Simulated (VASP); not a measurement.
# YbAl2Si2 (P-3m1) in VASP: a series of runs

Runs on YbAl2Si2. Level: LDA. Tasks: single point.

Program: VASP 6.6.1. These are calculated values, not measurements. Logs are shortened: lines on timing, memory, paths and dates and some standing lists are left out, and cuts for length are marked.

### 1 The cell of the first run

The structure is trigonal, space group P-3m1 (No. 164). The conventional cell has a = 4.149 Å, b = 4.149 Å, c = 7.052 Å, α = 90.00°, β = 90.00°, γ = 120.00°. Within 4.2 Å of Yb (site symmetry -3m) lie 6 Si at 3.02 Å and 6 Al at 3.53 Å and 6 Yb at 4.15 Å. Al (site symmetry 3m) has 4 Si at 2.51 to 2.61 Å and 3 Al at 3.03 Å within 3.3 Å. Within 3.3 Å of Si (site symmetry 3m) lie 4 Al at 2.51 to 2.61 Å and 3 Yb at 3.02 Å.

### 2 Single point, LDA

Input file INCAR:

```
PREC = Accurate
ENCUT = 600
EDIFF = 1E-6
ISMEAR = -1
SIGMA = 0.1
LREAL = False
LASPH = True
NELM = 200
ALGO = Normal
ISIF = 2
LWAVE = False
LCHARG = False
GGA = CA
NBANDS = 27
GGA_COMPAT = False
LMAXMIX = 6
```

Input file KPOINTS:

```
regular mesh
0
Gamma
  2 2 1
```

Input file POSCAR:

```
YbAl2Si2
1.0
    4.1485700000      0.0000000000      0.0000000000
   -2.0742900000      3.5927700000      0.0000000000
    0.0000000000      0.0000000000      7.0517100000
Yb Al Si
1 2 2
Direct
    0.0000000000      0.0000000000      0.0000000000
    0.6666666667      0.3333333333      0.3683500000
    0.3333333333      0.6666666667      0.6316500000
    0.6666666667      0.3333333333      0.7383400000
    0.3333333333      0.6666666667      0.2616600000
```

Potentials or basis: VASP PAW PBE potentials, release 64 (Yb, Al, Si).

The run is started by

```bash
$ cat potpaw_PBE.64/Yb/POTCAR potpaw_PBE.64/Al/POTCAR potpaw_PBE.64/Si/POTCAR > POTCAR
$ mpirun -np 1 vasp_std > vasp.out
```

OUTCAR:

```text
PREC = Accurate
   ENCUT = 600
   EDIFF = 1E-6
   ISMEAR = -1
   LREAL = False
   LASPH = True
   NELM = 200
   ISIF = 2
   GGA = CA

 ion  position               nearest neighbor table
   1  0.000  0.000  0.000-   4 3.02   5 3.02   5 3.02   4 3.02   4 3.02   5 3.02   3 3.53   2 3.53
                             3 3.53   2 3.53   2 3.53   3 3.53
   2  0.667  0.333  0.368-   5 2.51   5 2.51   5 2.51   4 2.61   3 3.03   3 3.03   3 3.03   1 3.53
                             1 3.53   1 3.53
   3  0.333  0.667  0.632-   4 2.51   4 2.51   4 2.51   5 2.61   2 3.03   2 3.03   2 3.03   1 3.53
                             1 3.53   1 3.53
   4  0.667  0.333  0.738-   3 2.51   3 2.51   3 2.51   2 2.61   1 3.02   1 3.02   1 3.02
   5  0.333  0.667  0.262-   2 2.51   2 2.51   2 2.51   3 2.61   1 3.02   1 3.02   1 3.02

  LATTYP: Found a hexagonal cell.
 ALAT       =     4.1485700000
 C/A-ratio  =     1.6997929407

  Lattice vectors:

 A1 = (   4.1485700000,   0.0000000000,   0.0000000000)
 A2 = (  -2.0742900000,   3.5927700000,   0.0000000000)
 A3 = (   0.0000000000,   0.0000000000,   7.0517100000)

Analysis of symmetry for initial positions (statically):
=====================================================================
 Subroutine PRICEL returns:
 Original cell was already a primitive cell.

 Routine SETGRP: Setting up the symmetry group for a
 hexagonal supercell.

 Subroutine GETGRP returns: Found 12 space group operations
 (whereof 12 operations were pure point group operations)
 out of a pool of 24 trial point group operations.

The static configuration has the point symmetry D_3d.

Analysis of symmetry for dynamics (positions and initial velocities):
=====================================================================
 Subroutine PRICEL returns:
 Original cell was already a primitive cell.

 Routine SETGRP: Setting up the symmetry group for a
 hexagonal supercell.

 Subroutine GETGRP returns: Found 12 space group operations
 (whereof 12 operations were pure point group operations)
 out of a pool of 24 trial point group operations.

The dynamic configuration has the point symmetry D_3d.

 Subroutine INISYM returns: Found 12 space group operations
 (whereof 12 operations are pure point group operations),
 and found     1 'primitive' translations

----------------------------------------------------------------------------------------

                                     Primitive cell

  volume of cell :     105.1047

  direct lattice vectors                    reciprocal lattice vectors
     4.148570000  0.000000000  0.000000000     0.241046915  0.139168721  0.000000000
    -2.074290000  3.592770000  0.000000000     0.000000000  0.278336771  0.000000000
     0.000000000  0.000000000  7.051710000     0.000000000  0.000000000  0.141809575

  length of vectors
     4.148570000  4.148575090  7.051710000     0.278337112  0.278336771  0.141809575

  position of ions in fractional coordinates (direct lattice)
     0.000000000  0.000000000  0.000000000
     0.666666667  0.333333333  0.368350000
     0.333333333  0.666666667  0.631650000
     0.666666667  0.333333333  0.738340000
     0.333333333  0.666666667  0.261660000

  ion indices of the primitive-cell ions
   primitive index   ion index
                 1           1
                 2           2
                 3           3
                 4           4
                 5           5

----------------------------------------------------------------------------------------

 KPOINTS: regular mesh

Automatic generation of k-mesh.
 Grid dimensions read from file:
 generate k-points for:    2    2    1

 Generating k-lattice:

  Cartesian coordinates                     Fractional coordinates (reciprocal lattice)
     0.120523457  0.069584360  0.000000000     0.500000000 -0.000000000  0.000000000
     0.000000000  0.139168385  0.000000000     0.000000000  0.500000000  0.000000000
     0.000000000  0.000000000  0.141809575     0.000000000  0.000000000  1.000000000

  Length of vectors
     0.139168556  0.139168385  0.141809575

  Shift w.r.t. Gamma in fractional coordinates (k-lattice)
     0.000000000  0.000000000  0.000000000

 Subroutine IBZKPT returns following result:
 ===========================================

 Found      2 irreducible k-points:

 Following reciprocal coordinates:
            Coordinates               Weight
  0.000000  0.000000  0.000000      1.000000
  0.500000  0.000000  0.000000      3.000000
   k-points           NKPTS =      2   k-points in BZ     NKDIM =      2   number of bands    NBANDS=     27
   number of dos      NEDOS =    301   number of ions     NIONS =      5
   total plane-waves  NPLWV =  72576
   dimension x,y,z NGX =    36 NGY =   36 NGZ =   56
   dimension x,y,z NGXF=    72 NGYF=   72 NGZF=  112
   ions per type =               1   2   2
   NGX,Y,Z   is equivalent  to a cutoff of  14.43, 14.43, 13.20 a.u.
   NGXF,Y,Z  is equivalent  to a cutoff of  28.85, 28.85, 26.40 a.u.
 SYSTEM =  unknown system
   PREC   = accura    normal or accurate (medium, high low for compatibility)
   ISTART =      0    job   : 0-new  1-cont  2-samecut
   ICHARG =      2    charge: 1-file 2-atom 10-const
   ISPIN  =      1    spin polarized calculation?
   LNONCOLLINEAR =      F non collinear calculations
   LSORBIT =      F    spin-orbit coupling
   LASPH  =      T    aspherical Exc in radial PAW
   ENCUT  =  600.0 eV  44.10 Ry    6.64 a.u.   8.29  8.29 14.08*2*pi/ulx,y,z
   NELM   =    200;   NELMIN=  2; NELMDL= -5     # of ELM steps
   EDIFF  = 0.1E-05   stopping-criterion for ELM
   LREAL  =      F    real-space projection
   EDIFFG = 0.1E-04   stopping-criterion for IOM
   NSW    =      0    number of steps for IOM
   IBRION =     -1    ionic relax: 0-MD 1-quasi-New 2-CG
   NFREE  =      0    steps in history (QN), initial steepest desc. (CG)
   ISIF   =      2    stress and relaxation
   ISYM   =      2    0-nonsym 1-usesym 2-fastsym
   POTIM  = 0.5000    time-step for ionic-motion
   TEBEG  =    0.0;   TEEND  =   0.0 temperature during run
   PSTRESS=    0.0 pullay stress
   NELECT =      38.0000    total number of electrons
   NUPDOWN=      -1.0000    fix difference up-down
   EMIN   =  10.00;   EMAX   =-10.00  energy-range for DOS
   EFERMI =   0.00;   METHOD = LEGACY
   ISMEAR =    -1;   SIGMA  =   0.10  broadening in eV -4-tet -1-fermi 0-gaus
   EFERMI_NEDOS =   21; number of points for ismear=-14 and -15
   IALGO  =     38    algorithm
   IMIX   =      4    mixing-type and parameters
     AMIX     =   0.40;   BMIX     =  1.00
     AMIX_MAG =   1.60;   BMIX_MAG =  1.00
  volume/ion in A,a.u.               =      21.02       141.86
  Fermi-wavevector in a.u.,A,eV,Ry     =   1.166260  2.203911 18.506123  1.360162
  Thomas-Fermi vector in A             =   2.302775
   LORBIT       =      0    0 simple, 1 ext, 2 COOP (PROOUT), +10 PAW based schemes
   GGA     = CA    functional components
   LHFCALC =     F    Hartree Fock is set to
   AEXX    =    0.0000 exact exchange contribution
   IVDW    =     0    specifies the selected vdW correction
   LEPSILON=     F    determine dielectric tensor
   LRPA    =     F    only Hartree local field effects (RPA)
 non-spin polarized calculation
  energy-cutoff  :      600.00
  volume of cell :      105.10
 maximum number of plane-waves:      3503
 NGX is ok and might be reduce to    36
   NGX = 17   NGY = 17   NGZ = 29

 number of electron      37.9999998 magnetization

 Free energy of the ion-electron system (eV)
  ---------------------------------------------------
  ext. energy  EPLUGINS =         0.00000000
  ---------------------------------------------------
  free energy    TOTEN  =       -25.31501844 eV

  energy without entropy =      -25.22319391  energy(sigma->0) =      -25.26910617

 E-fermi :   4.8300     XC(G=0): -10.0711

 val. band max:        4.4949243561   @ k =   0.5000   0.0000   0.0000
 cond. band min:       4.9702254477   @ k =   0.0000   0.0000   0.0000
 fundamental gap:      0.4753010916
 Fermi energy:         4.8299760458

 k-point     1 :       0.0000    0.0000    0.0000
  band No.  band energies     occupation
      1     -46.3763      2.00000
      2     -18.8560      2.00000
      3     -18.8097      2.00000
      4     -18.8096      2.00000
      5      -5.6534      2.00000
      6      -3.4826      2.00000
      7      -0.5665      2.00000
      8       3.4175      2.00000
      9       3.4175      2.00000
     10       4.0613      1.99908
     11       4.0723      1.99898
     12       4.0723      1.99898
     13       4.2668      1.99286
     14       4.2763      1.99215
     15       4.2763      1.99215
     16       4.3542      1.98298
     17       4.9702      0.39484
     18       5.2664      0.02513
     19       5.2664      0.02513
     20       5.9007      0.00004
     21       6.0366      0.00001
     22       6.7900      0.00000
     23       6.7900      0.00000
     24       7.5852      0.00000
     25       7.5852      0.00000
     26       7.6861      0.00000
     27       7.7670      0.00000

 k-point     2 :       0.5000    0.0000    0.0000
  band No.  band energies     occupation
      1     -46.3741      2.00000
      2     -18.9061      2.00000
      3     -18.8371      2.00000
      4     -18.8325      2.00000
      5      -3.7322      2.00000
      6      -2.9817      2.00000
      7      -0.9515      2.00000
      8       0.2978      2.00000
      9       1.9542      2.00000
     10       2.3422      2.00000
     11       2.4709      2.00000
     12       3.4526      2.00000
     13       4.2372      1.99469
     14       4.2569      1.99353
     15       4.2576      1.99349
     16       4.2805      1.99181
     17       4.2875      1.99123
     18       4.3444      1.98456
     19       4.3457      1.98435
     20       4.4949      1.93224
     21       6.7906      0.00000
     22       7.3870      0.00000
     23       8.7247      0.00000
     24       8.7467      0.00000
     25       9.4073      0.00000
     26       9.6640      0.00000
     27       9.7841      0.00000

------------------------ aborting loop because EDIFF is reached ----------------------------------------

  FORCE on cell =-STRESS in cart. coord.  units (eV):
  Direction    XX          YY          ZZ          XY          YZ          ZX
  --------------------------------------------------------------------------------------
  -------------------------------------------------------------------------------------
  Total        0.8301323      0.8301337    -16.1389406     -0.0000012      0.0000000     -0.0000000
  in kB       12.6542274     12.6542484   -246.0159833     -0.0000176      0.0000000     -0.0000000
  external PRESSURE =     -73.5691692 kB  Pullay stress =       0.0000000 kB

 VOLUME and BASIS-vectors are now :
 -----------------------------------------------------------------------------
  energy-cutoff  :      600.00
  volume of cell :      105.10
      direct lattice vectors                 reciprocal lattice vectors
     4.148570000  0.000000000  0.000000000     0.241046915  0.139168721  0.000000000
    -2.074290000  3.592770000  0.000000000     0.000000000  0.278336771  0.000000000
     0.000000000  0.000000000  7.051710000     0.000000000  0.000000000  0.141809575

 POSITION                                       TOTAL-FORCE (eV/Angst)
 -----------------------------------------------------------------------------------
      0.00000      0.00000      0.00000         0.000000      0.000000      0.000000
      2.07428      1.19759      2.59750        -0.000000      0.000000     -0.146739
     -0.00000      2.39518      4.45421        -0.000000     -0.000000      0.146739
      2.07428      1.19759      5.20656        -0.000000      0.000000     -0.221670
     -0.00000      2.39518      1.84515         0.000000     -0.000000      0.221670
 -----------------------------------------------------------------------------------
    total drift:                                0.000000     -0.000000     -0.000000

  FREE ENERGIE OF THE ION-ELECTRON SYSTEM (eV)
  ---------------------------------------------------
  free  energy   TOTEN  =       -25.3150184391 eV

  energy  without entropy=      -25.2231939061  energy(sigma->0) =      -25.26910617
```

Wall time 3.6 min (1 thread of Intel Xeon 8481C, shared host); peak memory 0.21 GiB.

What came out:

- Free energy: -25.3150 eV
- Pressure: -7.4 GPa
- Largest force: 0.222 eV/Å
- Band gap on the k mesh: zero (bands 19 and 20 overlap by 0.77 eV)

Forces on the atoms (eV/Å):
```
Yb   0.000  0.000  0.000
Al   0.000  0.000 -0.147
Al   0.000  0.000  0.147
Si   0.000  0.000 -0.222
Si   0.000  0.000  0.222
```

Stress tensor (GPa, compression positive):
```
  1.27   0.00   0.00
  0.00   1.27   0.00
  0.00   0.00 -24.60
```

Caveat: the k points lie up to 0.89 Å⁻¹ apart, too coarse for converged energies and pressures of a metal; the PAW data sets were made with another functional, which shifts forces and pressure a little; spin-orbit coupling is left out, which moves the levels of the heavy elements. Spin polarisation is off, so any magnetic state and its effect on volume and gap are missing.

(Continued in part 2 of 2.)

The gap in the log of VASP goes by the Fermi energy; the results here count the filled bands.